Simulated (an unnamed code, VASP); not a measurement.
**CoSi2: VASP beside the unnamed code**

One calculation is typed for both programs; each brings its own data sets and cutoff. How far apart do they land?

Method: plane waves, with VASP 6.6.1 beside it; single point at LDA, in the unnamed code.

**1. The structure**

The structure is cubic, space group Fm-3m (No. 225). The conventional cell has a = 5.365 Å, b = 5.365 Å, c = 5.365 Å, α = 90.00°, β = 90.00°, γ = 90.00°. Nearest to Co lie 8 Si at 2.32 Å. Nearest to Si lie 4 Co at 2.32 Å. Farther neighbours are not listed.

Coordinates:

```xyz
3
Lattice="0.0000 2.6825 2.6825 2.6825 0.0000 2.6825 2.6825 2.6825 0.0000" Properties=species:S:1:pos:R:3 pbc="T T T"
Co    0.0000    0.0000    0.0000
Si    1.3413    1.3413    1.3413
Si    4.0237    4.0237    4.0237
```

**2. VASP: single point, LDA**

With cell and atoms fixed, the geometry can't cause a difference; cores, projectors, grids and the points listed under the comparison can.

Lines of VASP's logs that name or quote its potential files are left out.

Contents of run.py:

```python
import numpy as np
from ase.calculators.vasp import Vasp
from ase.io import read
from ase.dft.bandgap import bandgap

atoms = read('CoSi2.xyz')

calc = Vasp(
    xc='lda',
    pp='LDA',
    prec='Accurate',
    encut=400,
    ediff=1e-06,
    nelm=100,
    ismear=-1,
    sigma=0.05,
    lreal=False,
    algo='Normal',
    nbands=18,
    ispin=2,
    lasph=True,
    lmaxmix=4,
    lorbit=11,
    lwave=False,
    lcharg=False,
    kpar=4,
    isif=2,
    pp_version='64',
    setups={'Co': '', 'Si': ''},
    kpts=(10, 10, 10),
    gamma=True,
    txt='vasp.out',
    magmom=[2.0, 0.0, 0.0],
)
atoms.calc = calc

print("energy (eV):", round(atoms.get_potential_energy(), 6))
print("Fermi level (eV):", round(calc.get_fermi_level(), 4))
print("forces (eV/A):")
print(np.round(atoms.get_forces(), 4))
print("stress (GPa, Voigt, tension positive):", np.round(atoms.get_stress() * 160.21766, 3))
print("magnetic moment (muB):", round(atoms.get_magnetic_moment(), 3))
gap, p1, p2 = bandgap(calc, direct=False)
print("gap on the mesh (eV):", round(gap, 4))
```

Contents of CoSi2.xyz:

```xyz
3
Lattice="0.0000000000 2.6825000000 2.6825000000 2.6825000000 0.0000000000 2.6825000000 2.6825000000 2.6825000000 0.0000000000" Properties=species:S:1:pos:R:3 pbc="T T T"
Co     0.0000000000      0.0000000000      0.0000000000
Si     1.3412500000      1.3412500000      1.3412500000
Si     4.0237500000      4.0237500000      4.0237500000
```

Potentials, in the order of the species: Co and Si (LDA family, release 64).

Command:

```bash
$ export ASE_VASP_COMMAND="mpirun -np 4 vasp_std"
$ python run.py
```

Numbers of over 12 decimals in the logs are rounded to 6 here.

The log of the run:

```text
energy (eV): -21.873878
Fermi level (eV): 9.9262
forces (eV/A):
[[ 0.  0.  0.]
 [-0.  0.  0.]
 [ 0. -0. -0.]]
stress (GPa, Voigt, tension positive): [ 9.257  9.257  9.257 -0.     0.     0.   ]
magnetic moment (muB): -0.0
gap on the mesh (eV): 0.0
```

ASE turned this into the INCAR:

```
ENCUT = 400.000000
SIGMA = 0.050000
EDIFF = 1.00e-06
ALGO = Normal
PREC = Accurate
ISIF = 2
ISMEAR = -1
ISPIN = 2
KPAR = 4
LMAXMIX = 4
LORBIT = 11
NBANDS = 18
NELM = 100
MAGMOM = 1*2.0000 2*0.0000
LASPH = .TRUE.
LCHARG = .FALSE.
LWAVE = .FALSE.
LREAL = .FALSE.
```

The KPOINTS that ASE wrote:

```
KPOINTS created by Atomic Simulation Environment
0
Gamma
10 10 10
0 0 0
```

Parts of OUTCAR (step 2):

```text
ion  position               nearest neighbor table
   1  0.000  0.000  0.000-   3 2.32   3 2.32   3 2.32   2 2.32   3 2.32   2 2.32   2 2.32   2 2.32

  LATTYP: Found a face centered cubic cell.
 ALAT       =     5.3650000000

 Subroutine GETGRP returns: Found 48 space group operations
 (whereof 48 operations were pure point group operations)

The static configuration has the point symmetry O_h .

 Found     47 irreducible k-points:

   k-points           NKPTS =     47   k-points in BZ     NKDIM =     47   number of bands    NBANDS=     18

   dimension x,y,z NGX =    28 NGY =   28 NGZ =   28
   dimension x,y,z NGXF=    56 NGYF=   56 NGZF=   56

   ENCUT  =  400.0 eV  29.40 Ry    5.42 a.u.   6.19  6.19  6.19*2*pi/ulx,y,z

   NELECT =      17.0000    total number of electrons

 k-points in reciprocal lattice and weights: KPOINTS created by Atomic Simulation Env
   0.00000000  0.00000000  0.00000000       0.001
   0.10000000  0.00000000  0.00000000       0.008
   0.20000000  0.00000000  0.00000000       0.008
   0.30000000  0.00000000  0.00000000       0.008
   0.40000000  0.00000000  0.00000000       0.008
   0.50000000  0.00000000  0.00000000       0.004
   0.10000000  0.10000000  0.00000000       0.006
   0.20000000  0.10000000  0.00000000       0.024
   0.30000000  0.10000000  0.00000000       0.024
[...]
-0.30000000  0.40000000  0.20000000       0.024
  -0.30000000  0.50000000  0.20000000       0.012

 average (electrostatic) potential at core
       1 -78.1019       2 -81.1219       3 -81.1219

 E-fermi :   9.9262

 spin component 1
 k-point     1 :       0.0000    0.0000    0.0000
  band No.  band energies     occupation
    ...
      2       5.8542      1.00000
      3       5.8542      1.00000
      4       5.8542      1.00000
      5       8.0318      1.00000
      6       8.0318      1.00000
      7      10.5478      0.00000
      8      13.3143      0.00000
      9      13.3143      0.00000
     10      13.3143      0.00000
     11      13.3912      0.00000
    ...

 k-point     2 :       0.1000    0.0000    0.0000
  band No.  band energies     occupation
    ...
      2       5.4844      1.00000
      3       5.9078      1.00000
      4       5.9078      1.00000
      5       7.9881      1.00000
      6       7.9881      1.00000
      7      10.6388      0.00000
      8      11.7236      0.00000
      9      12.4565      0.00000
     10      12.4565      0.00000
     11      14.2358      0.00000
    ...

 k-point     3 :       0.2000    0.0000    0.0000
  band No.  band energies     occupation
    ...
      3       6.0488      1.00000
      4       6.0488      1.00000
      5       7.9071      1.00000
      6       7.9071      1.00000
      7       9.6402      0.99673
      8      11.5746      0.00000
      9      11.5746      0.00000
     10      11.7952      0.00000
     11      14.0647      0.00000
     12      14.0647      0.00000
    ...

 k-point     4 :       0.3000    0.0000    0.0000
  band No.  band energies     occupation
    ...
      3       6.2138      1.00000
      4       6.2138      1.00000
      5       7.9122      1.00000
      6       7.9122      1.00000
      7       8.5575      1.00000
      8      10.6813      0.00000
      9      10.6813      0.00000
     10      12.3231      0.00000
     11      13.6332      0.00000
     12      13.6332      0.00000
    ...

 k-point     5 :       0.4000    0.0000    0.0000
  band No.  band energies     occupation
    ...
      5       7.9249      1.00000
      6       8.1002      1.00000
      7       8.1002      1.00000
      8       9.8833      0.70216
      9       9.8833      0.70216
     10      12.5285      0.00000
     11      13.4024      0.00000
     12      13.4024      0.00000
     13      14.1511      0.00000
     14      19.0403      0.00000
    ...

 k-point     6 :       0.5000    0.0000    0.0000
  band No.  band energies     occupation
    ...
      5       7.7218      1.00000
      6       8.2896      1.00000
      7       8.2896      1.00000
      8       9.4847      0.99985
      9       9.4847      0.99985
     10      12.5407      0.00000
     11      13.3329      0.00000
     12      13.3329      0.00000
     13      14.1676      0.00000
     14      20.2606      0.00000
    ...

  Total       -2.2305440     -2.2305440     -2.2305440     -0.0000000      0.0000000     -0.0000000
  in kB      -92.5704091    -92.5704091    -92.5704091     -0.0000000      0.0000000     -0.0000000
  external PRESSURE =     -92.5704091 kB  Pullay stress =       0.0000000 kB

  energy-cutoff  :      400.00
  volume of cell :       38.61
      direct lattice vectors                 reciprocal lattice vectors
     0.000000000  2.682500000  2.682500000    -0.186393290  0.186393290  0.186393290
     2.682500000  0.000000000  2.682500000     0.186393290 -0.186393290  0.186393290
     2.682500000  2.682500000  0.000000000     0.186393290  0.186393290 -0.186393290

 POSITION                                       TOTAL-FORCE (eV/Angst)
 -----------------------------------------------------------------------------------
      0.00000      0.00000      0.00000         0.000000      0.000000      0.000000
      1.34125      1.34125      1.34125        -0.000000      0.000000      0.000000
      4.02375      4.02375      4.02375         0.000000     -0.000000     -0.000000
 -----------------------------------------------------------------------------------
    total drift:                               -0.000000     -0.000000      0.000000

  FREE ENERGIE OF THE ION-ELECTRON SYSTEM (eV)
  ---------------------------------------------------
  free  energy   TOTEN  =       -21.8777013839 eV

  energy  without entropy=      -21.8700536551  energy(sigma->0) =      -21.87387752

 total charge
# of ion       s       p       d       tot
------------------------------------------
    1        0.540   0.712   7.611   8.863
    2        0.724   0.875   0.000   1.599
    3        0.724   0.875   0.000   1.599
--------------------------------------------------
tot          1.988   2.462   7.611  12.061

 magnetization (x)
# of ion       s       p       d       tot
------------------------------------------
    1       -0.000  -0.000  -0.000  -0.000
    2       -0.000   0.000   0.000  -0.000
    3       -0.000   0.000   0.000  -0.000
--------------------------------------------------
tot         -0.000   0.000  -0.000  -0.000

[... 5 further parts left out ...]
```

At this level the cell is under a tension of 9.3 GPa, so at these settings it is away from equilibrium.

**3. The unnamed code: single point, LDA**

The unnamed code runs on its default PAW (the set named soft_2) files.

The same cell, functional (in two slightly different forms), mesh and smearing now go to the unnamed code, which takes its cutoff from its data sets.

Contents of input.yaml:

```yaml
crystal:
  lattice:
    - [0.0, 2.6825, 2.6825]
    - [2.6825, 0.0, 2.6825]
    - [2.6825, 2.6825, 0.0]
  atoms:
    - { symbol: Co, position: [0.0, 0.0, 0.0], spin: 2.0 }
    - { symbol: Si, position: [0.25, 0.25, 0.25] }
    - { symbol: Si, position: [0.75, 0.75, 0.75] }
hamiltonian:
  xc: lda
  pseudopotentials: { kind: paw }
magnetization:
  spin_polarized: true
kpoints:
  mp_grid: { grid: [10, 10, 10] }
scf:
  occupations: { method: fermi_dirac, width: 0.05 }
  n_extra_bands: 7
output:
  forces: true
  stress: true
  eigenvalues: true
```

Command:

```bash
$ dft run input.yaml --threads 4 --pin off --max-ram 9216MiB --backend cpu --events-out ev --progress --plain --runs-dir out
```

The log of the run:

```text
scf.n_extra_bands = 7 over 13 filled bands (N_el = 25.0): the run solves 20 bands
Engine: dft, aarch64-unknown-linux-gnu
Pseudopotentials: kind: paw
Pseudopotential: Co, paw, valence charge 17, recommended cutoff 420 eV (normal), Co.paw
Pseudopotential: Si, paw, valence charge 4, recommended cutoff 420 eV (normal), Si.paw
Functional definition: SPW92
  exchange = slater_x
  correlation = pw_c
Crystal: 3 atoms, lattice volume = 38.606 Å³
Basis set: ecut = 420 eV, 749 PW (Γ)
Bands: 20, of which v1, the nominal top of the filled ones, is band 13 counted from 1 (12 counted from 0)
Symmetry: 48 space group operations
Space group: Fm-3m (ITA 225), of the structure as read, at distance tolerance 3.4e-5 Å
Magnetic group: BNS 225.116 (UNI 1618), of the structure as read, at distance tolerance 3.4e-5 Å
k-points: 47 of 1000
Non-local potential: Co, projectors of the file, l = 0: 3, l = 1: 2, l = 2: 3, l = 3: 1
Non-local potential: Si, projectors of the file, l = 0: 2, l = 1: 2, l = 2: 2
PAW form: soft (Blöchl's): semilocal exchange-correlation on the pseudo side does not see the compensation charge
PAW frozen core: Co, regenerated for the run's functional, and the local potential with it (the file was generated under x = pbe(κ = 0.804, μ = 0.219515), c = pbe(β = 0.066725))
PAW frozen core: Si, regenerated for the run's functional, and the local potential with it (the file was generated under x = pbe(κ = 0.804, μ = 0.219515), c = pbe(β = 0.066725))
PAW one-centre angular grid: Co, 590 points (default); XC on 64 Gauss nodes
PAW one-centre angular grid: Si, 110 points (default); XC on 64 Gauss nodes
Initial density: superposition of atomic densities (chi_scale 0.1, normalization cell)
Starting moments: Σ|m| = 2 μB on 1 of 3 sites
Initial wavefunctions: pseudopotential atomic-orbital guess
Functional: x = slater, c = lda
SCF iter   1: F=—  HF=-6281.180808 eV  |F-HF|=—  |Δ(HF+E_count)|=         —  Δρ=1.69e-1 (↑1.69e-1 ↓9.71e-2)  dr2=1.86e0  dr2_m=5.94e0  M=0.202 μB ∫|m|=0.267 μB  β_m=0.30  ethr=3.10e-3  ⟨swp⟩=5.8  Hψ=9375  notcnv=0  defer=1
Mixer restart at iter 1: flushing history
preconditioner: auto → Kerker (q_TF=auto, 2.538 Å⁻¹)  [metal: Δε(μ)=0.012 eV  Ē_g=10.002 eV  σ=0.050 eV  W_gap=0.06  n_scr=14 (ndim 8)  ℏωp=24.6 eV  f_vac=0.000  D(μ)=1.48/eV (n_scr^D=14)]
spin=Collinear: Kerker preconditioning applied to the charge; magnetization (m = ρ↑ − ρ↓) channel mixes plain (no charge-response kernel on spin).
SCF iter   2: F=—  HF=-6280.308935 eV  |F-HF|=—  |Δ(HF+E_count)|=   8.72e-1  Δρ=1.11e-1 (↑8.63e-2 ↓1.11e-1)  dr2=1.14e0  dr2_m=3.30e0  M=0.124 μB ∫|m|=0.185 μB  β_m=0.58  ethr=3.10e-3  ⟨swp⟩=2.5  Hψ=3955  notcnv=0  defer=178
SCF iter   3: F=—  HF=-6281.946649 eV  |F-HF|=—  |Δ(HF+E_count)|=    1.64e0  Δρ=5.38e-2 (↑5.38e-2 ↓3.52e-2)  dr2=4.22e-1  dr2_m=6.13e-1  M=0.036 μB ∫|m|=0.073 μB  β_m=0.74  ethr=3.10e-3  ⟨swp⟩=3.0  Hψ=3658  notcnv=0  defer=193
SCF iter   4: F=—  HF=-6281.935688 eV  |F-HF|=—  |Δ(HF+E_count)|=   1.10e-2  Δρ=1.77e-2 (↑1.77e-2 ↓1.52e-2)  dr2=4.49e-1  dr2_m=7.22e-4  M=-0.004 μB ∫|m|=0.007 μB  β_m=0.74  ethr=1.69e-3  ⟨swp⟩=2.8  Hψ=4166  notcnv=0  defer=198
SCF iter   5: F=—  HF=-6281.857184 eV  |F-HF|=—  |Δ(HF+E_count)|=   7.85e-2  Δρ=1.02e-2 (↑1.02e-2 ↓9.46e-3)  dr2=8.03e-2  dr2_m=5.21e-5  M=0.000 μB ∫|m|=0.002 μB  β_m=0.87  ethr=1.69e-3  ⟨swp⟩=2.0  Hψ=2736  notcnv=0  defer=198
SCF iter   6: F=—  HF=-6281.866565 eV  |F-HF|=—  |Δ(HF+E_count)|=   9.38e-3  Δρ=2.57e-3 (↑1.67e-3 ↓2.57e-3)  dr2=3.95e-3  dr2_m=1.52e-4  M=-0.002 μB ∫|m|=0.002 μB  β_m=0.94  ethr=3.21e-4  ⟨swp⟩=2.4  Hψ=3336  notcnv=0  defer=196
SCF iter   7: F=—  HF=-6281.867642 eV  |F-HF|=—  |Δ(HF+E_count)|=   1.08e-3  Δρ=3.52e-4 (↑3.52e-4 ↓2.71e-4)  dr2=2.37e-4  dr2_m=2.37e-6  M=-0.000 μB ∫|m|=0.000 μB  β_m=0.97  ethr=1.58e-5  ⟨swp⟩=2.0  Hψ=3470  notcnv=0  defer=196
SCF iter   8: F=—  HF=-6281.867628 eV  |F-HF|=—  |Δ(HF+E_count)|=   1.42e-5  Δρ=1.75e-4 (↑1.75e-4 ↓1.69e-4)  dr2=2.93e-5  dr2_m=6.31e-8  M=-0.000 μB ∫|m|=0.000 μB  β_m=0.97  ethr=9.49e-7  ⟨swp⟩=1.8  Hψ=2480  notcnv=0  defer=196
SCF iter   9: F=—  HF=-6281.867625 eV  |F-HF|=—  |Δ(HF+E_count)|=   3.39e-6  Δρ=4.57e-5 (↑4.57e-5 ↓3.69e-5)  dr2=2.94e-6  dr2_m=8.77e-9  M=-0.000 μB ∫|m|=0.000 μB  β_m=0.98  ethr=1.17e-7  ⟨swp⟩=2.8  Hψ=2964  notcnv=0  defer=196
SCF iter  10: F=—  HF=-6281.867625 eV  |F-HF|=—  |Δ(HF+E_count)|=   1.32e-7  Δρ=1.41e-5 (↑1.41e-5 ↓1.21e-5)  dr2=2.31e-7  dr2_m=4.18e-10  M=0.000 μB ∫|m|=0.000 μB  β_m=0.99  ethr=1.18e-8  ⟨swp⟩=1.3  Hψ=1927  notcnv=0  defer=196
SCF iter  11: F=—  HF=-6281.867624 eV  |F-HF|=—  |Δ(HF+E_count)|=   2.81e-8  Δρ=2.29e-6 (↑2.29e-6 ↓2.27e-6)  dr2=5.68e-9  dr2_m=1.00e-12  M=0.000 μB ∫|m|=0.000 μB  β_m=1.00  ethr=9.26e-10  ⟨swp⟩=2.0  Hψ=2104  notcnv=0  defer=196
SCF iter  12: F=-6281.867624 eV  HF=-6281.867624 eV  |F-HF|=4.01e-9  |Δ(HF+E_count)|=  8.75e-10  Δρ=1.99e-6 (↑1.99e-6 ↓1.97e-6)  dr2=4.50e-9  dr2_m=8.56e-14  M=0.000 μB ∫|m|=0.000 μB  ethr=2.27e-11  ⟨swp⟩=7.3  Hψ=7648  notcnv=0
SCF 1 converged in 12 iterations: F = -6281.867624 eV  dr2 = 4.50e-9
  greatest PAW one-centre occupation: 1.001 electrons in one spin orbital (limit 2), on the Co atom at site 0 (counted from 0), in its partial waves of l = 1
WARN: the starting moments were not kept: the SCF closed with an absolute magnetisation of 1.3e-7 μB, where they sum to 2 μB in size (1 site). That is at most 0.1 of that sum. Measured as dr2_m measures the in/out step, that magnetisation stands 7.7e-15 eV from none, at or under the dr2_threshold of 1.0e-7 eV: it is no larger than a step whose dr2_m would equal this threshold. The system may hold no moment; this SCF  [...]
SCF converged after 12 iterations
Magnetization: 0.0000 μB (12.5000 up, 12.5000 down)
Absolute magnetization: 0.0000 μB (∫|ρ↑−ρ↓|, with the PAW one-centre terms)
Spin contamination: 0.0000 ħ² per cell (⟨S²⟩ above its minimum at these occupations)
Per-site moments (μB) at R_I (Å): [(6.28582571020346e-8, 0.958284), (-1.5423180845105026e-9, 0.958284), (-1.5423179350238322e-9, 0.958284)]
Free energy (F): -6281.867624 eV
Harris-Foulkes:  -6281.867624 eV  (|F-HF|=4.01e-9)
Internal energy: -6281.859998 eV  (E = F + TS)
E sigma→0 (E₀):  -6281.863811 eV
Entropy (-TS):   -0.007626 eV (-2.542 meV/atom)
Fermi energy:    12.535241 eV
--- Per-component energies (eV) ---
  E_band       = -288.785137
  E_kinetic    = 547.609041
  E_local      = -4111.364150  (includes V_loc(G=0)·N_el)
  E_nonlocal   = 509.305997
  E_hartree    = 1784.526389
  E_xc         = -272.002492
  E_vxc        = -305.295583  (∫ρ·V_xc dr)
  E_paw        = -2425.924712  (= ΣΔE_a)
  E_vpaw       = -498.098928  (= ΣTr[D̂ρ^β])
  E_aug_tail   = 0.000101  (compensation charges beyond the density's cutoff)
  E_ewald      = -2314.597084
  E_core_change = 0.586912  (= ΣΔE_core)
  E_smearing   = -0.007626  (= −TS)
  E_closure    = 0.000000  (closes the sum)
  Σ components = -6281.867624   (vs F -6281.867624, Δ=0.00e0)
--- Forces (eV/Å), atoms counted from 1 ---
  atom   1  Co    -0.00000000     0.00000000    -0.00000000
  atom   2  Si    -0.00000000    -0.00000000     0.00000000
  atom   3  Si     0.00000000    -0.00000000    -0.00000000
  max |Σ_I F_I| component: 3.70e-17 eV/Å
--- Stress (GPa, compression-positive) ---
       -9.328593       0.000000      -0.000000
        0.000000      -9.328593       0.000000
        0.000000       0.000000      -9.328593
  P = ⅓ Tr σ = -9.3286 GPa (-93.286 kbar)
--- Band table (eV; the first three rows and the last of 94) ---
  k-point 0 ↑: bands = [... 9 lower, 10.6433, 13.1354, 15.9463, 15.9463, 15.9463, 15.9792, 15.9792, 15.9792, ... 3 higher]
  k-point 1 ↑: bands = [... 9 lower, 10.5992, 13.2383, 14.3226, 15.0667, 15.0667, 16.8442, 16.8442, 17.7288, ... 3 higher]
  k-point 2 ↑: bands = [... 9 lower, 10.5175, 12.2501, 14.1821, 14.1821, 14.3864, 16.6837, 16.6837, 17.2989, ... 3 higher]
  k-point 46 ↓: bands = [... 9 lower, 10.3727, 10.5479, 11.0846, 11.8102, 15.3588, 17.0702, 17.5403, 20.0723, ... 3 higher]
```

The job ended after 1.9 s (4 threads of Arm Neoverse V1, shared host; peak memory 0.36 GiB).

The run ends at a pressure of -9.33 GPa.

**4. Side by side**

Known differences besides the potentials themselves: the two LDA forms differ slightly; the data sets hold 25 valence electrons in the unnamed code (default PAW (the set named soft_2) files) and 17 in VASP; the cutoff is 420 eV in the unnamed code and 400 eV in VASP. Total energies have different zeros and are not compared.

The two programs side by side:

```csv
quantity,unnamed code,VASP,difference
pressure (GPa),-9.33,-9.26,-0.07
pressure without the unnamed code's Pulay correction (GPa),-9.44,-9.26,-0.18
```

The unnamed code's pressure holds a Pulay correction of 0.11 GPa; VASP's holds none.

**5. What came out**

```json
{
 "difference in pressure (single point, LDA)": "-0.072 GPa"
}
```

**Reading.** The difference in pressure is -0.072 GPa (single point, LDA), within the 1 GPa picked in this series as the mark of a large difference. Such differences can come from data sets, numerical settings and the points named under the comparisons, not from the functional's error against experiment.

[Lines on the potential files, build, host, timing and source positions are cut from VASP's logs without a mark.]

[Logs are printed without paths, hosts, clocks, repeated set-up lines and the standing remarks that a program may print on its own settings, such as how far it seeks lower states.]

[Hosts, paths, dates, database ids (printed as entryN), source tags and the programs' standing remarks are cut or masked in the printed files.]
